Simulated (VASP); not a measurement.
# WN2 (P-6m2): band edges, masses and strain, part 6 of 11

Wanted: where the band edges of WN2 lie, how heavy the carriers are and how strain moves the gap. The start is a computed cell from the Materials Project.

VASP 6.6.1, plane waves and PAW; the level of theory is named at each step.

So far, least gap on mesh and path (eV): step 3 (bands on a dense mesh, LDA) 1.16; step 5 (bands with spin-orbit coupling, LDA, spin-orbit coupling) 0.842; step 8 (bands on the mesh of the strain series, LDA) 1.15.

### Step 9. Strained cell, atoms relaxed, strain hydrostatic -0.5 %

Level of this step: LDA; plane waves and PAW (W, N) (VASP).

Strain can move atoms inside the cell where symmetry leaves them free, so a relaxation comes before the gap is read.

File INCAR:

```
SYSTEM = WN2
PREC = Accurate
ENCUT = 520
EDIFF = 1E-06
NELM = 100
ISMEAR = 0
SIGMA = 0.02
LREAL = .FALSE.
ALGO = Normal
GGA = CA
NBANDS = 14
LASPH = .TRUE.
LORBIT = 11
LWAVE = .FALSE.
LCHARG = .FALSE.
KPAR = 4
IBRION = 2
NSW = 30
ISIF = 2
EDIFFG = -0.003
```

File POSCAR:

```
WN2
1.0
    2.9018299917      0.0000000000      0.0000000000
   -1.4509149959      2.5130584904      0.0000000000
    0.0000000000      0.0000000000      3.8816034550
W N
1 2
Direct
    0.6666666670      0.3333333330      0.5000000000
    0.0000000000      0.0000000000      0.8186871554
    0.0000000000      0.0000000000      0.1813128446
```

File KPOINTS:

```
Automatic mesh
0
Gamma
10 10 8
0 0 0
```

The projector-augmented-wave data sets are W and N (LDA family, release 64).

Launch:

```sh
$ mpirun -np 4 vasp_std
```

What it wrote:

```text
[... set-up lines as in an earlier step ...]
 entering main loop
       N       E                     dE             d eps       ncg     rms          rms(c)
DAV:   1     0.504697522828E+02    0.50470E+02   -0.79080E+03  1960   0.107E+03
DAV:   2    -0.339882212870E+02   -0.84458E+02   -0.77677E+02  2552   0.244E+02
DAV:   3    -0.374345924680E+02   -0.34464E+01   -0.34010E+01  2410   0.471E+01
DAV:   4    -0.374628015313E+02   -0.28209E-01   -0.28195E-01  2282   0.437E+00
DAV:   5    -0.374630567617E+02   -0.25523E-03   -0.25520E-03  2366   0.362E-01    0.381E+01
DAV:   6    -0.344229208137E+02    0.30401E+01   -0.86581E+00  2328   0.273E+01    0.125E+01
DAV:   7    -0.341025718576E+02    0.32035E+00   -0.12432E+00  2340   0.119E+01    0.118E+01
DAV:   8    -0.340181546916E+02    0.84417E-01   -0.17040E-01  2440   0.427E+00    0.186E+00
DAV:   9    -0.340122886315E+02    0.58661E-02   -0.24077E-02  2260   0.141E+00    0.732E-01
DAV:  10    -0.340119719809E+02    0.31665E-03   -0.15184E-03  2440   0.306E-01    0.772E-02
DAV:  11    -0.340119722407E+02   -0.25987E-06   -0.53246E-05  2344   0.571E-02    0.546E-02
DAV:  12    -0.340119727526E+02   -0.51189E-06   -0.62947E-06  2544   0.211E-02
   1 F= -.34011973E+02 E0= -.34011973E+02  d E =-.340120E+02
 curvature:   0.00 expect dE= 0.000E+00 dE for cont linesearch  0.000E+00
 trial: gam= 0.00000 g(F)=  0.413E-03 g(S)=  0.000E+00 ort = 0.000E+00 (trialstep = 0.100E+01)
 search vector abs. value=  0.413E-03
 bond charge predicted
       N       E                     dE             d eps       ncg     rms          rms(c)
DAV:   1    -0.340117259457E+02    0.24630E-03   -0.82922E-02  2050   0.238E+00    0.986E-02
DAV:   2    -0.340117896353E+02   -0.63690E-04   -0.11195E-03  2608   0.324E-01    0.141E-01
DAV:   3    -0.340117840829E+02    0.55524E-05   -0.13168E-05  2176   0.355E-02    0.110E-01
DAV:   4    -0.340117727075E+02    0.11375E-04   -0.18913E-05  2434   0.421E-02    0.981E-03
DAV:   5    -0.340117727364E+02   -0.28951E-07   -0.21567E-06  2008   0.123E-02
   2 F= -.34011773E+02 E0= -.34011773E+02  d E =0.200016E-03
 trial-energy change:    0.000200  1 .order    0.000209   -0.000413    0.000831
 step:   0.3417(harm=  0.3320)  dis= 0.00108  next Energy=   -34.012044 (dE=-0.709E-04)
 bond charge predicted
       N       E                     dE             d eps       ncg     rms          rms(c)
DAV:   1    -0.340120262246E+02   -0.25352E-03   -0.35808E-02  2056   0.156E+00    0.632E-02
DAV:   2    -0.340120524376E+02   -0.26213E-04   -0.47607E-04  2602   0.212E-01    0.907E-02
DAV:   3    -0.340120499411E+02    0.24965E-05   -0.56675E-06  2158   0.232E-02    0.710E-02
DAV:   4    -0.340120448620E+02    0.50791E-05   -0.87015E-06  2434   0.285E-02    0.594E-03
DAV:   5    -0.340120448797E+02   -0.17665E-07   -0.99200E-07  1550   0.824E-03
   3 F= -.34012045E+02 E0= -.34012045E+02  d E =-.721270E-04
 curvature:  -0.17 expect dE=-0.870E-10 dE for cont linesearch -0.870E-10
 trial: gam=-0.00113 g(F)=  0.524E-09 g(S)=  0.000E+00 ort = 0.465E-06 (trialstep = 0.868E+00)
 search vector abs. value=  0.100E-09
 reached required accuracy - stopping structural energy minimisation
```

Elapsed: 15 s, on 4 MPI ranks of Intel Xeon Platinum 8488C (Sapphire Rapids), shared host; peak memory 0.61 GiB; 54 s of CPU time.

From OUTCAR (step 9):

```text
   ENCUT  =  520.0 eV  38.22 Ry    6.18 a.u.   5.40  5.40  7.22*2*pi/ulx,y,z

   NELECT =      16.0000    total number of electrons

 E-fermi :   8.0500

 k-point     1 :       0.0000    0.0000    0.0000
  band No.  band energies     occupation
    ...
      4       1.9183      2.00000
      5       1.9183      2.00000
      6       5.9866      2.00000
      7       5.9866      2.00000
      8       6.8382      2.00000
      9       9.3852      0.00000
     10       9.3852      0.00000
     11      11.7902      0.00000
     12      12.4315      0.00000
     13      12.4315      0.00000
    ...

  Total       -1.1543722     -1.1543722     -0.9034159      0.0000000     -0.0000000      0.0000000
  in kB      -65.3387337    -65.3387337    -51.1343296      0.0000000     -0.0000000      0.0000000
  external PRESSURE =     -60.6039323 kB  Pullay stress =       0.0000000 kB

 POSITION                                       TOTAL-FORCE (eV/Angst)
 -----------------------------------------------------------------------------------
      1.45091      0.83769      1.94080         0.000000     -0.000000     -0.000000
      0.00000      0.00000      3.17890        -0.000000      0.000000      0.000074
      0.00000      0.00000      0.70271        -0.000000     -0.000000     -0.000074
 -----------------------------------------------------------------------------------
    total drift:                                0.000000     -0.000000      0.000000

  FREE ENERGIE OF THE ION-ELECTRON SYSTEM (eV)
  ---------------------------------------------------
  free  energy   TOTEN  =       -34.0120448797 eV

  energy  without entropy=      -34.0120448797  energy(sigma->0) =      -34.01204488

[... 4 parts as in an earlier step ...]

[... 13 further parts left out ...]
```

Hardly anything moved in the relaxation; the energy changed by under 0.2 meV an atom.

This step gave:

- SCF cycles: 22
- bands: 14
- free energy (TOTEN): -34.01 eV
- Fermi energy: 8.05 eV
- pressure: -6.060 GPa
- valence top at k: 0.3, 0.3, 0.5
- conduction bottom at k: 0, 0, 0
- gap on the k-mesh: 1.425 eV
- least direct gap on the k-mesh: 1.486 eV

### Step 10. Bands of the strained cell, strain hydrostatic -0.5 %

The gap is read at the strained, relaxed geometry.

INCAR: that of step 9 with these lines changed.

```diff
@@ -10,3 +10,3 @@
 GGA = CA
-NBANDS = 14
+NBANDS = 21
 LASPH = .TRUE.
@@ -16,5 +16,2 @@
 KPAR = 4
-IBRION = 2
-NSW = 30
 ISIF = 2
-EDIFFG = -0.003
```

File POSCAR:

```
WN2
1.0
    2.9018299917      0.0000000000      0.0000000000
   -1.4509149959      2.5130584904      0.0000000000
    0.0000000000      0.0000000000      3.8816034550
W N
1 2
Direct
    0.6666666670      0.3333333330      0.5000000000
    0.0000000000      0.0000000000      0.8189649801
    0.0000000000      0.0000000000      0.1810350199
```

KPOINTS is that of step 9.

File KPOINTS_OPT:

```
Line mode
16
Line-mode
Reciprocal
  0.00000000   0.00000000   0.00000000 GAMMA
  0.50000000   0.00000000   0.00000000 M

  0.50000000   0.00000000   0.00000000 M
  0.33333333   0.33333333   0.00000000 K

  0.33333333   0.33333333   0.00000000 K
  0.00000000   0.00000000   0.00000000 GAMMA

  0.00000000   0.00000000   0.00000000 GAMMA
  0.00000000   0.00000000   0.50000000 A

  0.00000000   0.00000000   0.50000000 A
  0.50000000   0.00000000   0.50000000 L

  0.50000000   0.00000000   0.50000000 L
  0.33333333   0.33333333   0.50000000 H

  0.33333333   0.33333333   0.50000000 H
  0.00000000   0.00000000   0.50000000 A

  0.50000000   0.00000000   0.50000000 L
  0.50000000   0.00000000   0.00000000 M

  0.33333333   0.33333333   0.00000000 K
  0.33333333   0.33333333   0.50000000 H
```

Launch:

```sh
$ mpirun -np 4 vasp_std
```

What it wrote:

```text
[... set-up lines as in an earlier step ...]
 entering main loop
       N       E                     dE             d eps       ncg     rms          rms(c)
DAV:   1     0.411202583307E+02    0.41120E+02   -0.73734E+03  2940   0.716E+02
DAV:   2    -0.350671445027E+02   -0.76187E+02   -0.69969E+02  3587   0.181E+02
DAV:   3    -0.374587308313E+02   -0.23916E+01   -0.23616E+01  3480   0.283E+01
DAV:   4    -0.374650513000E+02   -0.63205E-02   -0.63196E-02  3255   0.165E+00
DAV:   5    -0.374650679916E+02   -0.16692E-04   -0.16692E-04  3405   0.816E-02    0.380E+01
DAV:   6    -0.344162251109E+02    0.30488E+01   -0.22734E+00  3431   0.182E+01    0.122E+01
DAV:   7    -0.341054797921E+02    0.31075E+00   -0.57109E-01  3161   0.809E+00    0.120E+01
DAV:   8    -0.340205283641E+02    0.84951E-01   -0.13481E-01  3371   0.300E+00    0.237E+00
DAV:   9    -0.340124426512E+02    0.80857E-02   -0.19104E-02  3185   0.102E+00    0.940E-01
DAV:  10    -0.340120467435E+02    0.39591E-03   -0.11754E-03  3381   0.203E-01    0.616E-02
DAV:  11    -0.340120447442E+02    0.19993E-05   -0.57118E-05  3325   0.466E-02    0.554E-02
DAV:  12    -0.340120447855E+02   -0.41315E-07   -0.45720E-06  3363   0.145E-02
   1 F= -.34012045E+02 E0= -.34012045E+02  d E =-.837420E-50
 Start KPOINTS_OPT (optional k-point list driver)
k-point batch [1-70\144]
       N       E                     dE             ncg
DAV:   1     0.577617121973E+04   -0.22800E+05     2940
DAV:   2     0.269493800771E+03   -0.55067E+04     3573
DAV:   3     0.945313714180E+02   -0.17496E+03     3478
DAV:   4     0.940227457753E+02   -0.50863E+00     3295
DAV:   5     0.940208770877E+02   -0.18687E-02     3496
DAV:   6     0.940208660106E+02   -0.11077E-04     3254
DAV:   7     0.940208658838E+02   -0.12685E-06     2930
[...]
k-point batch [141-144\144]
       N       E                     dE             ncg
DAV:   1     0.454263216461E+05   -0.27622E+04      168
DAV:   2     0.451498256319E+05   -0.27650E+03      196
DAV:   3     0.451419578201E+05   -0.78678E+01      203
DAV:   4     0.451419328993E+05   -0.24921E-01      188
DAV:   5     0.451419327933E+05   -0.10598E-03      208
DAV:   6     0.451419327926E+05   -0.74185E-06      188
```

Wall time 17 s (4 MPI ranks); peak memory 0.72 GiB.

Parts of OUTCAR (step 10):

```text
   NELECT =      16.0000    total number of electrons

 E-fermi :   8.1664

 k-point     1 :       0.0000    0.0000    0.0000
  band No.  band energies     occupation
    ...
      4       1.9184      2.00000
      5       1.9184      2.00000
      6       5.9867      2.00000
      7       5.9867      2.00000
      8       6.8384      2.00000
      9       9.3855      0.00000
     10       9.3855      0.00000
     11      11.7902      0.00000
     12      12.4317      0.00000
     13      12.4317      0.00000
    ...

  Total       -1.1544758     -1.1544758     -0.9047434      0.0000000     -0.0000000      0.0000000
  in kB      -65.3445961    -65.3445961    -51.2094723      0.0000000     -0.0000000      0.0000000
  external PRESSURE =     -60.6328882 kB  Pullay stress =       0.0000000 kB

 POSITION                                       TOTAL-FORCE (eV/Angst)
 -----------------------------------------------------------------------------------
      1.45091      0.83769      1.94080         0.000000      0.000000      0.000000
      0.00000      0.00000      3.17890        -0.000000     -0.000000     -0.000470
      0.00000      0.00000      0.70271        -0.000000      0.000000      0.000470
 -----------------------------------------------------------------------------------
    total drift:                                0.000000     -0.000000      0.000000

  FREE ENERGIE OF THE ION-ELECTRON SYSTEM (eV)
  ---------------------------------------------------
  free  energy   TOTEN  =       -34.0120447855 eV

  energy  without entropy=      -34.0120447855  energy(sigma->0) =      -34.01204479

[... 9 parts as in an earlier step ...]

[... 8 further parts left out ...]
```

Numbers from this step:

| Item | Value |
| --- | --- |
| SCF cycles | 12 |
| bands | 21 |
| Fermi energy | 8.166 eV |
| pressure | -6.063 GPa |
| least gap on mesh and path | 1.203 eV |
| least direct gap on mesh and path | 1.486 eV |
| valence top at k | 0.3333, 0.3333, 0.5 |
| conduction bottom at k | 0.2667, 0.2667, 0.5 |

The electronic bands at the labelled points (eV, zero at the valence-band top; v1 is the highest filled band, c1 the lowest empty one):

```
          point     v4     v3     v2     v1    c1    c2    c3    c4
              Γ  -6.20  -2.13  -2.13  -1.28  1.27  1.27  3.67  4.32
0.53 of the way  -5.49  -3.29  -2.59  -2.49  1.94  2.22  4.60  6.15
              M  -5.08  -3.99  -3.14  -2.35  3.17  3.36  5.49  7.39
0.53 of the way  -6.16  -5.50  -1.97  -1.44  2.06  4.33  5.03  7.77
              K  -7.24  -6.09  -1.48  -0.75  1.26  4.80  4.81  8.03
0.53 of the way  -5.65  -3.86  -2.51  -1.95  1.85  2.40  4.41  6.27
              Γ  -6.20  -2.13  -2.13  -1.28  1.27  1.27  3.67  4.32
0.47 of the way  -5.90  -3.12  -3.12  -1.74  2.07  2.07  3.93  4.27
              A  -5.11  -4.46  -4.46  -3.28  2.43  2.43  4.66  4.66
0.53 of the way  -6.02  -5.73  -2.78  -1.92  2.52  3.38  3.80  4.20
              L  -6.60  -5.58  -2.01  -1.04  3.85  3.85  4.21  4.63
0.53 of the way  -6.22  -5.04  -2.47  -0.62  1.98  3.19  4.39  5.04
              H  -6.28  -3.78  -3.72   0.00  1.72  1.84  4.31  5.69
0.53 of the way  -5.68  -5.50  -2.89  -1.83  2.32  3.35  3.93  4.30
              A  -5.11  -4.46  -4.46  -3.28  2.43  2.43  4.66  4.66
      jump to L  -6.60  -5.58  -2.01  -1.04  3.85  3.85  4.21  4.63
0.47 of the way  -6.26  -4.00  -2.23  -2.18  3.49  3.54  4.89  6.04
              M  -5.08  -3.99  -3.14  -2.35  3.17  3.36  5.49  7.39
      jump to K  -7.24  -6.09  -1.48  -0.75  1.26  4.80  4.81  8.03
0.47 of the way  -7.56  -4.66  -1.93  -1.06  1.50  3.11  5.58  6.37
              H  -6.28  -3.78  -3.72   0.00  1.72  1.84  4.31  5.69
```

Of the projections kept (W, N), the largest for each band there; the rest of the weight can lie on other orbitals:

```
point      v4      v3      v2      v1      c1      c2      c3      c4
    Γ  N 0.51  W 0.54  W 0.54  W 0.82  W 0.70  W 0.70  N 0.59  W 0.62
    M  N 0.84  W 0.61  N 0.61  W 0.87  W 0.86  W 0.99  W 0.62  W 0.55
    K  N 0.70  W 0.66  W 0.89  N 0.76  W 0.91  W 0.78  W 0.82  W 0.50
    Γ  N 0.51  W 0.54  W 0.54  W 0.82  W 0.70  W 0.70  N 0.59  W 0.62
    A  N 0.73  W 0.73  W 0.73  W 0.86  W 0.87  W 0.87  N 0.58  N 0.58
    L  N 0.81  W 0.63  W 0.81  N 0.68  W 0.93  W 0.87  W 0.67  W 0.78
```

Between step 8 and this run (strain hydrostatic -0.5 %) the value for the least gap on mesh and path moves from 1.15 eV to 1.20 eV.

### Step 11. Strained cell, atoms relaxed, strain hydrostatic 0.5 %

INCAR: that of step 10 with these lines changed.

```diff
@@ -10,3 +10,3 @@
 GGA = CA
-NBANDS = 21
+NBANDS = 14
 LASPH = .TRUE.
@@ -16,2 +16,5 @@
 KPAR = 4
+IBRION = 2
+NSW = 30
 ISIF = 2
+EDIFFG = -0.003
```

File POSCAR:

```
WN2
1.0
    2.9309941123      0.0000000000      0.0000000000
   -1.4654970561      2.5383153596      0.0000000000
    0.0000000000      0.0000000000      3.9206145450
W N
1 2
Direct
    0.6666666670      0.3333333330      0.5000000000
    0.0000000000      0.0000000000      0.8186871554
    0.0000000000      0.0000000000      0.1813128446
```

KPOINTS is that of step 10.

Launch:

```sh
$ mpirun -np 4 vasp_std
```

What it wrote:

```text
[... set-up lines as in an earlier step ...]
 entering main loop
       N       E                     dE             d eps       ncg     rms          rms(c)
DAV:   1     0.481104748881E+02    0.48110E+02   -0.78181E+03  1968   0.107E+03
DAV:   2    -0.340340672467E+02   -0.82145E+02   -0.75032E+02  2564   0.238E+02
DAV:   3    -0.374008633801E+02   -0.33668E+01   -0.33207E+01  2446   0.458E+01
DAV:   4    -0.374261836504E+02   -0.25320E-01   -0.25304E-01  2248   0.419E+00
[...]
DAV:  10    -0.339500725939E+02    0.33821E-03   -0.15046E-03  2500   0.296E-01    0.605E-02
DAV:  11    -0.339500711363E+02    0.14577E-05   -0.58263E-05  2320   0.610E-02    0.440E-02
DAV:  12    -0.339500718763E+02   -0.74005E-06   -0.71965E-06  2570   0.219E-02
   1 F= -.33950072E+02 E0= -.33950072E+02  d E =-.339501E+02
[...]
N       E                     dE             d eps       ncg     rms          rms(c)
DAV:   1    -0.339498831385E+02    0.18800E-03   -0.81873E-02  2026   0.235E+00    0.980E-02
DAV:   2    -0.339499482219E+02   -0.65083E-04   -0.10634E-03  2626   0.314E-01    0.134E-01
DAV:   3    -0.339499430952E+02    0.51268E-05   -0.12120E-05  2152   0.343E-02    0.104E-01
DAV:   4    -0.339499332819E+02    0.98133E-05   -0.17174E-05  2440   0.399E-02    0.756E-03
DAV:   5    -0.339499333010E+02   -0.19132E-07   -0.19302E-06  1870   0.115E-02
   2 F= -.33949933E+02 E0= -.33949933E+02  d E =0.138575E-03
 trial-energy change:    0.000139  1 .order    0.000131   -0.000415    0.000677
 step:   0.3702(harm=  0.3800)  dis= 0.00117  next Energy=   -33.950148 (dE=-0.764E-04)
[...]
N       E                     dE             d eps       ncg     rms          rms(c)
DAV:   1    -0.339501265917E+02   -0.19331E-03   -0.32482E-02  2020   0.148E+00    0.591E-02
DAV:   2    -0.339501522917E+02   -0.25700E-04   -0.42269E-04  2626   0.197E-01    0.814E-02
DAV:   3    -0.339501501263E+02    0.21653E-05   -0.48572E-06  2152   0.216E-02    0.629E-02
DAV:   4    -0.339501461608E+02    0.39655E-05   -0.71665E-06  2428   0.255E-02    0.460E-03
DAV:   5    -0.339501461710E+02   -0.10214E-07   -0.76305E-07  1164   0.723E-03
   3 F= -.33950146E+02 E0= -.33950146E+02  d E =-.742947E-04
[...]
reached required accuracy - stopping structural energy minimisation
```

Wall time 15 s (4 MPI ranks); peak memory 0.59 GiB; 55 s of CPU time.

Parts of OUTCAR (step 11):

```text
  Total       -2.9308349     -2.9308349     -3.4388909     -0.0000000      0.0000000      0.0000000
  in kB     -160.9856879   -160.9856879   -188.8923253     -0.0000000      0.0000000      0.0000000
  external PRESSURE =    -170.2879004 kB  Pullay stress =       0.0000000 kB

 POSITION                                       TOTAL-FORCE (eV/Angst)
 -----------------------------------------------------------------------------------
      1.46550      0.84611      1.96031        -0.000000      0.000000      0.000000
      0.00000      0.00000      3.20859         0.000000     -0.000000     -0.000334
      0.00000      0.00000      0.71203         0.000000     -0.000000      0.000334
 -----------------------------------------------------------------------------------
    total drift:                                0.000000     -0.000000      0.000000

  FREE ENERGIE OF THE ION-ELECTRON SYSTEM (eV)
  ---------------------------------------------------
  free  energy   TOTEN  =       -33.9501461710 eV

  energy  without entropy=      -33.9501461710  energy(sigma->0) =      -33.95014617

[... 2 parts as in an earlier step ...]

[... 2 further parts left out ...]
[key lines of the parts left out:]
E-fermi :   7.7192
```

No atom moved by 0.005 Å in the relaxation.

(Part 6 of 11 ends here.)

[Lines on the potential files, build, host, timing and source positions are cut from VASP's logs without a mark.]

[Logs are printed without paths, hosts, clocks, repeated set-up lines and the standing remarks that a program may print on its own settings, such as how far it seeks lower states.]

[Hosts, paths, dates, database ids (printed as entryN), source tags and the programs' standing remarks are cut or masked in the printed files.]

[In band tables of VASP the shares of atoms and orbitals are scaled to a sum of 1 inside the atoms' spheres.]

[Gaps and slopes under strain along one axis are those of the sampled path and mesh points; where strain splits equal valleys, another of them can be the edge.]
